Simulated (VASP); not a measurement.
# TlBi2 (P6/mmm) in VASP: single point with PBEsol

Aim: the single point of TlBi2 with PBEsol.

Everything below comes from runs of VASP 6.6.1. Logs are shortened: lines on timing, memory, paths and dates and some standing lists are left out, and cuts for length are marked.

### Step 1. The cell of the first run

It takes space group P6/mmm (No. 191, hexagonal). The conventional cell has a = 5.798 Å, b = 5.798 Å, c = 3.187 Å, α = 90.00°, β = 90.00°, γ = 120.00°. Tl (site symmetry 6/mmm) has 2 Tl at 3.19 Å and 12 Bi at 3.71 Å within 4.2 Å. Bi (site symmetry -6m2) has 5 Bi at 3.19 to 3.35 Å and 6 Tl at 3.71 Å within 4.2 Å.

### Step 2. Single point, PBEsol

Input file INCAR:

```
SYSTEM = TlBi2
ALGO = Normal
EDIFF = 1E-6
ENCUT = 520
GGA = PS
ISIF = 2
ISMEAR = 0
LASPH = .TRUE.
LCHARG = .FALSE.
LREAL = .FALSE.
LWAVE = .FALSE.
NBANDS = 28
NELM = 80
PREC = Accurate
SIGMA = 0.1
```

Input file KPOINTS:

```
k-points
0
G
  6 6 6
  0 0 0
```

Input file POSCAR:

```
TlBi2
1.0
    5.7977058023      0.0000000000      0.0000000000
   -2.8988529012      5.0209605085      0.0000000000
    0.0000000000      0.0000000000      3.1874314590
Tl Bi
1 2
Direct
    0.0000000000      0.0000000000      0.0000000000
    0.6666666667      0.3333333333      0.5000000000
    0.3333333333      0.6666666667      0.5000000000
```

Potentials or basis: VASP PAW PBE potentials, release 64 (Tl_d, Bi_d).

The run is started by

```console
> cat potpaw_PBE.64/Tl_d/POTCAR potpaw_PBE.64/Bi_d/POTCAR > POTCAR
> mpirun -np 1 vasp_std > vasp.out
```

OUTCAR:

```text
SYSTEM = TlBi2
   EDIFF = 1E-6
   ENCUT = 520
   GGA = PS
   ISIF = 2
   ISMEAR = 0
   LASPH = .TRUE.
   LREAL = .FALSE.
   NELM = 80
   PREC = Accurate

 ion  position               nearest neighbor table
   1  0.000  0.000  0.000-   2 3.71   3 3.71   2 3.71   3 3.71   2 3.71   2 3.71   3 3.71   3 3.71
                             2 3.71   2 3.71   3 3.71   3 3.71
   2  0.667  0.333  0.500-   3 3.35   3 3.35   3 3.35   1 3.71   1 3.71   1 3.71   1 3.71   1 3.71
                             1 3.71
   3  0.333  0.667  0.500-   2 3.35   2 3.35   2 3.35   1 3.71   1 3.71   1 3.71   1 3.71   1 3.71
                             1 3.71

  LATTYP: Found a hexagonal cell.
 ALAT       =     5.7977058023
 C/A-ratio  =     0.5497746122

  Lattice vectors:

 A1 = (   5.7977058023,   0.0000000000,   0.0000000000)
 A2 = (  -2.8988529012,   5.0209605085,   0.0000000000)
 A3 = (   0.0000000000,   0.0000000000,   3.1874314590)

Analysis of symmetry for initial positions (statically):
=====================================================================
 Subroutine PRICEL returns:
 Original cell was already a primitive cell.

 Routine SETGRP: Setting up the symmetry group for a
 hexagonal supercell.

 Subroutine GETGRP returns: Found 24 space group operations
 (whereof 24 operations were pure point group operations)
 out of a pool of 24 trial point group operations.

The static configuration has the point symmetry D_6h.

Analysis of symmetry for dynamics (positions and initial velocities):
=====================================================================
 Subroutine PRICEL returns:
 Original cell was already a primitive cell.

 Routine SETGRP: Setting up the symmetry group for a
 hexagonal supercell.

 Subroutine GETGRP returns: Found 24 space group operations
 (whereof 24 operations were pure point group operations)
 out of a pool of 24 trial point group operations.

The dynamic configuration has the point symmetry D_6h.

 Subroutine INISYM returns: Found 24 space group operations
 (whereof 24 operations are pure point group operations),
 and found     1 'primitive' translations

----------------------------------------------------------------------------------------

                                     Primitive cell

  volume of cell :      92.7863

  direct lattice vectors                    reciprocal lattice vectors
     5.797705802  0.000000000  0.000000000     0.172482019  0.099582540  0.000000000
    -2.898852901  5.020960508  0.000000000     0.000000000  0.199165080  0.000000000
     0.000000000  0.000000000  3.187431459     0.000000000  0.000000000  0.313732236

  length of vectors
     5.797705802  5.797705802  3.187431459     0.199165080  0.199165080  0.313732236

  position of ions in fractional coordinates (direct lattice)
     0.000000000  0.000000000  0.000000000
     0.666666667  0.333333333  0.500000000
     0.333333333  0.666666667  0.500000000

  ion indices of the primitive-cell ions
   primitive index   ion index
                 1           1
                 2           2
                 3           3

----------------------------------------------------------------------------------------

 KPOINTS: k-points

Automatic generation of k-mesh.
 Grid dimensions read from file:
 generate k-points for:    6    6    6

 Generating k-lattice:

  Cartesian coordinates                     Fractional coordinates (reciprocal lattice)
     0.028747003  0.016597090  0.000000000     0.166666667  0.000000000  0.000000000
     0.000000000  0.033194180  0.000000000     0.000000000  0.166666667  0.000000000
     0.000000000  0.000000000  0.052288706     0.000000000  0.000000000  0.166666667

  Length of vectors
     0.033194180  0.033194180  0.052288706

  Shift w.r.t. Gamma in fractional coordinates (k-lattice)
     0.000000000  0.000000000  0.000000000

 Subroutine IBZKPT returns following result:
 ===========================================

 Found     28 irreducible k-points:

 Following reciprocal coordinates:
            Coordinates               Weight
  0.000000  0.000000  0.000000      1.000000
  0.166667 -0.000000  0.000000      6.000000
  0.333333 -0.000000  0.000000      6.000000
  0.500000  0.000000  0.000000      3.000000
  0.166667  0.166667  0.000000      6.000000
  0.333333  0.166667  0.000000     12.000000
[... 16 lines left out ...]
  0.166667 -0.000000  0.500000      6.000000
  0.333333 -0.000000  0.500000      6.000000
 [... further k-points ...]
   k-points           NKPTS =     28   k-points in BZ     NKDIM =     28   number of bands    NBANDS=     28
   number of dos      NEDOS =    301   number of ions     NIONS =      3
   total plane-waves  NPLWV =  55296
   dimension x,y,z NGX =    48 NGY =   48 NGZ =   24
   dimension x,y,z NGXF=    96 NGYF=   96 NGZF=   48
   ions per type =               1   2
   NGX,Y,Z   is equivalent  to a cutoff of  13.76, 13.76, 12.52 a.u.
   NGXF,Y,Z  is equivalent  to a cutoff of  27.53, 27.53, 25.04 a.u.
 SYSTEM =  TlBi2
   PREC   = accura    normal or accurate (medium, high low for compatibility)
   ISTART =      0    job   : 0-new  1-cont  2-samecut
   ICHARG =      2    charge: 1-file 2-atom 10-const
   ISPIN  =      1    spin polarized calculation?
   LNONCOLLINEAR =      F non collinear calculations
   LSORBIT =      F    spin-orbit coupling
   LASPH  =      T    aspherical Exc in radial PAW
   ENCUT  =  520.0 eV  38.22 Ry    6.18 a.u.  10.78 10.78  5.93*2*pi/ulx,y,z
   NELM   =     80;   NELMIN=  2; NELMDL= -5     # of ELM steps
   EDIFF  = 0.1E-05   stopping-criterion for ELM
   LREAL  =      F    real-space projection
   EDIFFG = 0.1E-04   stopping-criterion for IOM
   NSW    =      0    number of steps for IOM
   IBRION =     -1    ionic relax: 0-MD 1-quasi-New 2-CG
   NFREE  =      0    steps in history (QN), initial steepest desc. (CG)
   ISIF   =      2    stress and relaxation
   ISYM   =      2    0-nonsym 1-usesym 2-fastsym
   POTIM  = 0.5000    time-step for ionic-motion
   TEBEG  =    0.0;   TEEND  =   0.0 temperature during run
   PSTRESS=    0.0 pullay stress
   NELECT =      43.0000    total number of electrons
   NUPDOWN=      -1.0000    fix difference up-down
   EMIN   =  10.00;   EMAX   =-10.00  energy-range for DOS
   EFERMI =   0.00;   METHOD = LEGACY
   ISMEAR =     0;   SIGMA  =   0.10  broadening in eV -4-tet -1-fermi 0-gaus
   EFERMI_NEDOS =   21; number of points for ismear=-14 and -15
   IALGO  =     38    algorithm
   IMIX   =      4    mixing-type and parameters
     AMIX     =   0.40;   BMIX     =  1.00
     AMIX_MAG =   1.60;   BMIX_MAG =  1.00
  volume/ion in A,a.u.               =      30.93       208.72
  Fermi-wavevector in a.u.,A,eV,Ry     =   1.266883  2.394061 21.837235  1.604992
  Thomas-Fermi vector in A             =   2.400060
   LORBIT       =      0    0 simple, 1 ext, 2 COOP (PROOUT), +10 PAW based schemes
   GGA     = PS    functional components
   LHFCALC =     F    Hartree Fock is set to
   AEXX    =    0.0000 exact exchange contribution
   IVDW    =     0    specifies the selected vdW correction
   LEPSILON=     F    determine dielectric tensor
   LRPA    =     F    only Hartree local field effects (RPA)
 non-spin polarized calculation
 Gauss-broadening in eV      SIGMA  =   0.10
  energy-cutoff  :      520.00
  volume of cell :       92.79
 maximum number of plane-waves:      2516
 NGX is ok and might be reduce to    48
   NGX = 21   NGY = 21   NGZ = 11

 number of electron      43.0000002 magnetization

 Free energy of the ion-electron system (eV)
  ---------------------------------------------------
  ext. energy  EPLUGINS =         0.00000000
  ---------------------------------------------------
  free energy    TOTEN  =       -11.33876948 eV

  energy without entropy =      -11.33061762  energy(sigma->0) =      -11.33469355

 E-fermi :   7.1732     XC(G=0): -10.2803

 val. band max:        7.1583722774   @ k =   0.3333   0.1667   0.1667
 cond. band min:       7.2396910383   @ k =   0.3333  -0.0000   0.0000
 fundamental gap:      0.0813187610
 Fermi energy:         7.1732322645

 k-point     1 :       0.0000    0.0000    0.0000
  band No.  band energies     occupation
      1     -15.8974      2.00000
      2     -15.8184      2.00000
      3     -15.6998      2.00000
      4     -15.6998      2.00000
      5     -15.6273      2.00000
      6     -15.6273      2.00000
[... 20 lines left out ...]
     27      15.0878      0.00000
     28      17.0764      0.00000

 k-point     2 :       0.1667   -0.0000    0.0000
  band No.  band energies     occupation
      1     -15.8942      2.00000
      2     -15.8262      2.00000
      3     -15.7115      2.00000
      4     -15.7002      2.00000
      5     -15.6234      2.00000
      6     -15.6222      2.00000
[... 20 lines left out ...]
     27      15.1932      0.00000
     28      16.4763      0.00000

 k-point     3 :       0.3333   -0.0000    0.0000
  band No.  band energies     occupation
      1     -15.8854      2.00000
      2     -15.8437      2.00000
      3     -15.7287      2.00000
      4     -15.7011      2.00000
      5     -15.6249      2.00000
      6     -15.6155      2.00000
[... 20 lines left out ...]
     27      15.4644      0.00000
     28      15.6257      0.00000

 k-point     4 :       0.5000    0.0000    0.0000
  band No.  band energies     occupation
      1     -15.8771      2.00000
      2     -15.8559      2.00000
      3     -15.7358      2.00000
      4     -15.7017      2.00000
      5     -15.6256      2.00000
      6     -15.6120      2.00000
[... 578 lines left out ...]
     27       9.2817      0.00000
     28      11.2753      0.00000

 k-point    23 :       0.1667   -0.0000    0.5000
  band No.  band energies     occupation
      1     -15.7480      2.00000
      2     -15.7441      2.00000
      3     -15.6980      2.00000
      4     -15.6943      2.00000
      5     -15.6928      2.00000
      6     -15.6902      2.00000
[... 20 lines left out ...]
     27       9.6548      0.00000
     28      11.8202      0.00000

 k-point    24 :       0.3333   -0.0000    0.5000
  band No.  band energies     occupation
      1     -15.7503      2.00000
      2     -15.7377      2.00000
      3     -15.7145      2.00000
      4     -15.7041      2.00000
      5     -15.7011      2.00000
      6     -15.6880      2.00000
[... 20 lines left out ...]
     27      10.5493      0.00000
     28      12.9972      0.00000

 [... further k-points ...]

------------------------ aborting loop because EDIFF is reached ----------------------------------------

  FORCE on cell =-STRESS in cart. coord.  units (eV):
  Direction    XX          YY          ZZ          XY          YZ          ZX
  --------------------------------------------------------------------------------------
  -------------------------------------------------------------------------------------
  Total       -0.0464544     -0.0464544     -0.0356487      0.0000000      0.0000000      0.0000000
  in kB       -0.8021466     -0.8021466     -0.6155604      0.0000000      0.0000000      0.0000000
  external PRESSURE =      -0.7399512 kB  Pullay stress =       0.0000000 kB

 VOLUME and BASIS-vectors are now :
 -----------------------------------------------------------------------------
  energy-cutoff  :      520.00
  volume of cell :       92.79
      direct lattice vectors                 reciprocal lattice vectors
     5.797705802  0.000000000  0.000000000     0.172482019  0.099582540  0.000000000
    -2.898852901  5.020960508  0.000000000     0.000000000  0.199165080  0.000000000
     0.000000000  0.000000000  3.187431459     0.000000000  0.000000000  0.313732236

 POSITION                                       TOTAL-FORCE (eV/Angst)
 -----------------------------------------------------------------------------------
      0.00000      0.00000      0.00000         0.000000      0.000000      0.000000
      2.89885      1.67365      1.59372        -0.000000      0.000000      0.000000
     -0.00000      3.34731      1.59372         0.000000      0.000000      0.000000
 -----------------------------------------------------------------------------------
    total drift:                               -0.000000      0.000000     -0.000000

  FREE ENERGIE OF THE ION-ELECTRON SYSTEM (eV)
  ---------------------------------------------------
  free  energy   TOTEN  =       -11.3387694753 eV

  energy  without entropy=      -11.3306176202  energy(sigma->0) =      -11.33469355
```

Wall time 38 s (1 thread of Intel Xeon Platinum 8375C at 2.90GHz (Ice Lake), shared host); peak memory 0.25 GiB.

Results:

```
Free energy            : -11.3388 eV
Pressure               : -0.1 GPa
Band gap on the k mesh : zero (an odd number of electrons rules out a gap without spin polarisation)
```

Caveat: the PAW data sets were made with another functional, which shifts forces and pressure a little; spin-orbit coupling is left out, which moves the levels of the heavy elements.
